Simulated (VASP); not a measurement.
# TiI3 (P6_3/mcm) in VASP: further runs

The runs below take TiI3 through single point, with PBEsol.

All numbers are computed with VASP 6.6.1; they aren't measurements. Logs are shortened: lines on timing, memory, paths and dates and some standing lists are left out, and cuts for length are marked.

**1. The cell of the first run**

Symmetry: P6_3/mcm, No. 193, hexagonal system. Conventional cell: a = 7.142 Å, b = 7.142 Å, c = 6.510 Å, α = 90.00°, β = 90.00°, γ = 120.00°. Within 3.7 Å of Ti (site symmetry -3m) lie 6 I at 2.79 Å and 2 Ti at 3.26 Å. Within 3.7 Å of I (site symmetry m2m) lie 2 Ti at 2.79 Å.

**2. Single point, PBEsol, collinear spin**

INCAR

```
ALGO = Normal
EDIFF = 1E-6
ENCUT = 500
GGA = PS
GGA_COMPAT = False
ISIF = 2
ISMEAR = 0
ISPIN = 2
LASPH = True
LCHARG = True
LELF = True
LMAXMIX = 4
LORBIT = 11
LREAL = False
LVHAR = True
LWAVE = False
MAGMOM = 0.25 0.25 0 0 0 0 0 0
NBANDS = 47
NELM = 200
NUPDOWN = 0.5
PREC = Accurate
SIGMA = 0.05
```

KPOINTS

```
k-points
0
Gamma
  4 4 4
```

POSCAR

```
TiI3
1.0
    7.1416008900      0.0000000000      0.0000000000
   -3.5708004500      6.1848078000      0.0000000000
    0.0000000000      0.0000000000      6.5101996400
Ti I
2 6
Direct
    0.0000000000      0.0000000000      0.0000000000
    0.0000000000      0.0000000000      0.5000000000
    0.3170500000      0.0000000000      0.2500000000
    0.3170500000      0.3170500000      0.7500000000
    0.0000000000      0.3170500000      0.2500000000
    0.6829500000      0.0000000000      0.7500000000
    0.6829500000      0.6829500000      0.2500000000
    0.0000000000      0.6829500000      0.7500000000
```

Potentials or basis: VASP PAW PBE potentials, release 64 (Ti_sv, I).

Command:

```sh
> cat potpaw_PBE.64/Ti_sv/POTCAR potpaw_PBE.64/I/POTCAR > POTCAR
> mpirun -np 1 vasp_std > vasp.out
```

OUTCAR:

```text
EDIFF = 1E-6
   ENCUT = 500
   GGA = PS
   ISIF = 2
   ISMEAR = 0
   ISPIN = 2
   LASPH = True
   LORBIT = 11
   LREAL = False
   NELM = 200
   NUPDOWN = 0.5
   PREC = Accurate

 ion  position               nearest neighbor table
   1  0.000  0.000  0.000-   3 2.79   6 2.79   4 2.79   7 2.79   5 2.79   8 2.79
   2  0.000  0.000  0.500-   3 2.79   6 2.79   4 2.79   7 2.79   5 2.79   8 2.79
   3  0.317  0.000  0.250-   1 2.79   2 2.79
   4  0.317  0.317  0.750-   1 2.79   2 2.79
   5  0.000  0.317  0.250-   1 2.79   2 2.79
   6  0.683  0.000  0.750-   1 2.79   2 2.79
   7  0.683  0.683  0.250-   1 2.79   2 2.79
   8  0.000  0.683  0.750-   1 2.79   2 2.79

  LATTYP: Found a hexagonal cell.
 ALAT       =     7.1416008900
 C/A-ratio  =     0.9115882756

  Lattice vectors:

 A1 = (   7.1416008900,   0.0000000000,   0.0000000000)
 A2 = (  -3.5708004500,   6.1848078000,   0.0000000000)
 A3 = (   0.0000000000,   0.0000000000,   6.5101996400)

Analysis of symmetry for initial positions (statically):
=====================================================================
 Subroutine PRICEL returns:
 Original cell was already a primitive cell.

 Routine SETGRP: Setting up the symmetry group for a
 hexagonal supercell.

 Subroutine GETGRP returns: Found 24 space group operations
 (whereof 12 operations were pure point group operations)
 out of a pool of 24 trial point group operations.

The static configuration has the point symmetry D_3d.
 The point group associated with its full space group is D_6h.

Analysis of symmetry for dynamics (positions and initial velocities):
=====================================================================
 Subroutine PRICEL returns:
 Original cell was already a primitive cell.

 Routine SETGRP: Setting up the symmetry group for a
 hexagonal supercell.

 Subroutine GETGRP returns: Found 24 space group operations
 (whereof 12 operations were pure point group operations)
 out of a pool of 24 trial point group operations.

The dynamic configuration has the point symmetry D_3d.
 The point group associated with its full space group is D_6h.

Analysis of structural, dynamic, and magnetic symmetry:
=====================================================================
 Subroutine PRICEL returns:
 Original cell was already a primitive cell.

 Routine SETGRP: Setting up the symmetry group for a
 hexagonal supercell.

 Subroutine GETGRP returns: Found 24 space group operations
 (whereof 12 operations were pure point group operations)
 out of a pool of 24 trial point group operations.

The overall configuration has the point symmetry D_3d.
 The point group associated with its full space group is D_6h.

 Subroutine INISYM returns: Found 24 space group operations
 (whereof 12 operations are pure point group operations),
 and found     1 'primitive' translations

----------------------------------------------------------------------------------------

                                     Primitive cell

  volume of cell :     287.5518

  direct lattice vectors                    reciprocal lattice vectors
     7.141600890  0.000000000  0.000000000     0.140024627  0.080843256  0.000000000
    -3.570800450  6.184807800  0.000000000     0.000000000  0.161686512  0.000000000
     0.000000000  0.000000000  6.510199640     0.000000000  0.000000000  0.153605120

  length of vectors
     7.141600890  7.141600897  6.510199640     0.161686512  0.161686512  0.153605120

  position of ions in fractional coordinates (direct lattice)
     0.000000000  0.000000000  0.000000000
     0.000000000  0.000000000  0.500000000
     0.317050000  0.000000000  0.250000000
     0.317050000  0.317050000  0.750000000
     0.000000000  0.317050000  0.250000000
     0.682950000  0.000000000  0.750000000
     0.682950000  0.682950000  0.250000000
     0.000000000  0.682950000  0.750000000

  ion indices of the primitive-cell ions
   primitive index   ion index
                 1           1
                 2           2
                 3           3
                 4           4
                 5           5
                 6           6
                 7           7
                 8           8

----------------------------------------------------------------------------------------

 KPOINTS: k-points

Automatic generation of k-mesh.
 Grid dimensions read from file:
 generate k-points for:    4    4    4

 Generating k-lattice:

  Cartesian coordinates                     Fractional coordinates (reciprocal lattice)
     0.035006157  0.020210814  0.000000000     0.250000000  0.000000000  0.000000000
     0.000000000  0.040421628  0.000000000     0.000000000  0.250000000  0.000000000
     0.000000000  0.000000000  0.038401280     0.000000000  0.000000000  0.250000000

  Length of vectors
     0.040421628  0.040421628  0.038401280

  Shift w.r.t. Gamma in fractional coordinates (k-lattice)
     0.000000000  0.000000000  0.000000000

 Subroutine IBZKPT returns following result:
 ===========================================

 Found     12 irreducible k-points:

 Following reciprocal coordinates:
            Coordinates               Weight
  0.000000  0.000000  0.000000      1.000000
  0.250000  0.000000  0.000000      6.000000
  0.500000  0.000000  0.000000      3.000000
  0.250000  0.250000  0.000000      6.000000
  0.000000  0.000000  0.250000      2.000000
  0.250000  0.000000  0.250000     12.000000
  0.500000  0.000000  0.250000      6.000000
  0.250000  0.250000  0.250000     12.000000
  0.000000  0.000000  0.500000      1.000000
  0.250000  0.000000  0.500000      6.000000
  0.500000  0.000000  0.500000      3.000000
  0.250000  0.250000  0.500000      6.000000
   k-points           NKPTS =     12   k-points in BZ     NKDIM =     12   number of bands    NBANDS=     47
   number of dos      NEDOS =    301   number of ions     NIONS =      8
   total plane-waves  NPLWV = 139968
   dimension x,y,z NGX =    54 NGY =   54 NGZ =   48
   dimension x,y,z NGXF=   108 NGYF=  108 NGZF=   96
   ions per type =               2   6
   NGX,Y,Z   is equivalent  to a cutoff of  12.57, 12.57, 12.26 a.u.
   NGXF,Y,Z  is equivalent  to a cutoff of  25.14, 25.14, 24.51 a.u.
 SYSTEM =  unknown system
   PREC   = accura    normal or accurate (medium, high low for compatibility)
   ISTART =      0    job   : 0-new  1-cont  2-samecut
   ICHARG =      2    charge: 1-file 2-atom 10-const
   ISPIN  =      2    spin polarized calculation?
   LNONCOLLINEAR =      F non collinear calculations
   LSORBIT =      F    spin-orbit coupling
   LASPH  =      T    aspherical Exc in radial PAW
   ENCUT  =  500.0 eV  36.75 Ry    6.06 a.u.  13.02 13.02 11.87*2*pi/ulx,y,z
   NELM   =    200;   NELMIN=  2; NELMDL= -5     # of ELM steps
   EDIFF  = 0.1E-05   stopping-criterion for ELM
   LREAL  =      F    real-space projection
   EDIFFG = 0.1E-04   stopping-criterion for IOM
   NSW    =      0    number of steps for IOM
   IBRION =     -1    ionic relax: 0-MD 1-quasi-New 2-CG
   NFREE  =      0    steps in history (QN), initial steepest desc. (CG)
   ISIF   =      2    stress and relaxation
   ISYM   =      2    0-nonsym 1-usesym 2-fastsym
   POTIM  = 0.5000    time-step for ionic-motion
   TEBEG  =    0.0;   TEEND  =   0.0 temperature during run
   PSTRESS=    0.0 pullay stress
   NELECT =      66.0000    total number of electrons
   NUPDOWN=       0.5000    fix difference up-down
   EMIN   =  10.00;   EMAX   =-10.00  energy-range for DOS
   EFERMI =   0.00;   METHOD = LEGACY
   ISMEAR =     0;   SIGMA  =   0.05  broadening in eV -4-tet -1-fermi 0-gaus
   EFERMI_NEDOS =   21; number of points for ismear=-14 and -15
   IALGO  =     38    algorithm
   IMIX   =      4    mixing-type and parameters
     AMIX     =   0.40;   BMIX     =  1.00
     AMIX_MAG =   1.60;   BMIX_MAG =  1.00
  volume/ion in A,a.u.               =      35.94       242.56
  Fermi-wavevector in a.u.,A,eV,Ry     =   1.002346  1.894158 13.669726  1.004697
  Thomas-Fermi vector in A             =   2.134827
   LORBIT       =     11    0 simple, 1 ext, 2 COOP (PROOUT), +10 PAW based schemes
   GGA     = PS    functional components
   LHFCALC =     F    Hartree Fock is set to
   AEXX    =    0.0000 exact exchange contribution
   IVDW    =     0    specifies the selected vdW correction
   LEPSILON=     F    determine dielectric tensor
   LRPA    =     F    only Hartree local field effects (RPA)
 spin polarized calculation
 Gauss-broadening in eV      SIGMA  =   0.05
  energy-cutoff  :      500.00
  volume of cell :      287.55
 maximum number of plane-waves:      7324
 NGX is ok and might be reduce to    54
   NGX = 27   NGY = 27   NGZ = 23

 number of electron      66.0000013 magnetization       0.5000000

 Free energy of the ion-electron system (eV)
  ---------------------------------------------------
  ext. energy  EPLUGINS =         0.00000000
  ---------------------------------------------------
  free energy    TOTEN  =       -33.54619140 eV

  energy without entropy =      -33.53028199  energy(sigma->0) =      -33.53823670

 E-fermi :   4.3362     XC(G=0):  -8.6091

 val. band max:        4.3338306595   @ k =   0.5000   0.0000   0.5000
 cond. band min:       4.3872835996   @ k =   0.2500   0.2500   0.5000
 fundamental gap:      0.0534529401
 Fermi energy:         4.3781523811

 spin component 1

 k-point     1 :       0.0000    0.0000    0.0000
  band No.  band energies     occupation
      1     -53.6590      1.00000
      2     -53.6487      1.00000
      3     -30.1277      1.00000
      4     -30.1277      1.00000
      5     -30.1113      1.00000
      6     -30.1113      1.00000
[... 37 lines left out ...]
     44       7.9967      0.00000
     45       8.4258      0.00000
[... 486 lines left out ...]
      4     -30.1195      1.00000
      5     -30.1195      1.00000
      6     -30.1195      1.00000
[... 37 lines left out ...]
     44       8.4183      0.00000
     45       9.0410      0.00000
 Fermi energy:         4.3361915728

 spin component 2

 k-point     1 :       0.0000    0.0000    0.0000
  band No.  band energies     occupation
      1     -53.4285      1.00000
      2     -53.4180      1.00000
      3     -29.8615      1.00000
      4     -29.8615      1.00000
      5     -29.8448      1.00000
      6     -29.8448      1.00000
[... 37 lines left out ...]
     44       8.0310      0.00000
     45       8.4415      0.00000
[... 486 lines left out ...]
      4     -29.8532      1.00000
      5     -29.8532      1.00000
      6     -29.8532      1.00000
[... 37 lines left out ...]
     44       8.4717      0.00000
     45       9.0678      0.00000
 [bands above 45 left out]

------------------------ aborting loop because EDIFF is reached ----------------------------------------

  FORCE on cell =-STRESS in cart. coord.  units (eV):
  Direction    XX          YY          ZZ          XY          YZ          ZX
  --------------------------------------------------------------------------------------
  -------------------------------------------------------------------------------------
  Total       -1.4896473     -1.4896473     -4.1593187      0.0000000     -0.0000000     -0.0000000
  in kB       -8.2999974     -8.2999974    -23.1748373      0.0000000     -0.0000000     -0.0000000
  external PRESSURE =     -13.2582773 kB  Pullay stress =       0.0000000 kB

 VOLUME and BASIS-vectors are now :
 -----------------------------------------------------------------------------
  energy-cutoff  :      500.00
  volume of cell :      287.55
      direct lattice vectors                 reciprocal lattice vectors
     7.141600890  0.000000000  0.000000000     0.140024627  0.080843256  0.000000000
    -3.570800450  6.184807800  0.000000000     0.000000000  0.161686512  0.000000000
     0.000000000  0.000000000  6.510199640     0.000000000  0.000000000  0.153605120

 POSITION                                       TOTAL-FORCE (eV/Angst)
 -----------------------------------------------------------------------------------
      0.00000      0.00000      0.00000         0.000000     -0.000000     -0.000000
      0.00000      0.00000      3.25510         0.000000     -0.000000     -0.000000
      2.26424      0.00000      1.62755        -0.201982     -0.000000      0.000000
      1.13212      1.96089      4.88265        -0.100991     -0.174921      0.000000
     -1.13212      1.96089      1.62755         0.100991     -0.174921     -0.000000
      4.87736      0.00000      4.88265         0.201982     -0.000000      0.000000
      2.43868      4.22391      1.62755         0.100991      0.174921     -0.000000
     -2.43868      4.22391      4.88265        -0.100991      0.174921      0.000000
 -----------------------------------------------------------------------------------
    total drift:                                0.000000     -0.000000      0.000000

  FREE ENERGIE OF THE ION-ELECTRON SYSTEM (eV)
  ---------------------------------------------------
  free  energy   TOTEN  =       -33.5461913975 eV

  energy  without entropy=      -33.5302819942  energy(sigma->0) =      -33.53823670

 total charge

# of ion       s       p       d       tot
------------------------------------------
    1        2.153   6.106   1.838  10.097
    2        2.153   6.106   1.838  10.097
    3        1.511   2.766   0.022   4.299
    4        1.511   2.766   0.022   4.299
    5        1.511   2.766   0.022   4.299
    6        1.511   2.766   0.022   4.299
    7        1.511   2.766   0.022   4.299
    8        1.511   2.766   0.022   4.299
--------------------------------------------------
tot         13.373  28.806   3.811  45.990

 magnetization (x)

# of ion       s       p       d       tot
------------------------------------------
    1        0.002   0.002   0.223   0.228
    2        0.002   0.002   0.223   0.228
    3       -0.000  -0.009   0.001  -0.008
    4       -0.000  -0.009   0.001  -0.008
    5       -0.000  -0.009   0.001  -0.008
    6       -0.000  -0.009   0.001  -0.008
    7       -0.000  -0.009   0.001  -0.008
    8       -0.000  -0.009   0.001  -0.008
--------------------------------------------------
tot          0.003  -0.050   0.453   0.406
```

It took 4.7 min on 1 thread of Intel Xeon Platinum 8375C at 2.90GHz (Ice Lake), shared host; peak memory 0.59 GiB.

Results:

- Free energy: -33.5462 eV
- Pressure: -1.3 GPa
- Largest force: 0.202 eV/Å
- Net moment: 0.50 μB per cell
- Site moments: Ti +0.23; I -0.01 μB
- Valence electrons inside the program's atomic spheres: Ti 10.10; I 4.30

Forces in eV/Å, atoms in the order of the input:
```
Ti   0.000  0.000  0.000
Ti   0.000  0.000  0.000
I   -0.202  0.000  0.000
I   -0.101 -0.175  0.000
I    0.101 -0.175  0.000
I    0.202  0.000  0.000
I    0.101  0.175  0.000
I   -0.101  0.175  0.000
```

Caveat: the PAW data sets were made with another functional, which shifts forces and pressure a little; spin-orbit coupling is left out, which moves the levels of the heavy elements; the total moment is fixed, so each spin has its own Fermi level and the state may be an excited one.

[end of part 1 of 2]
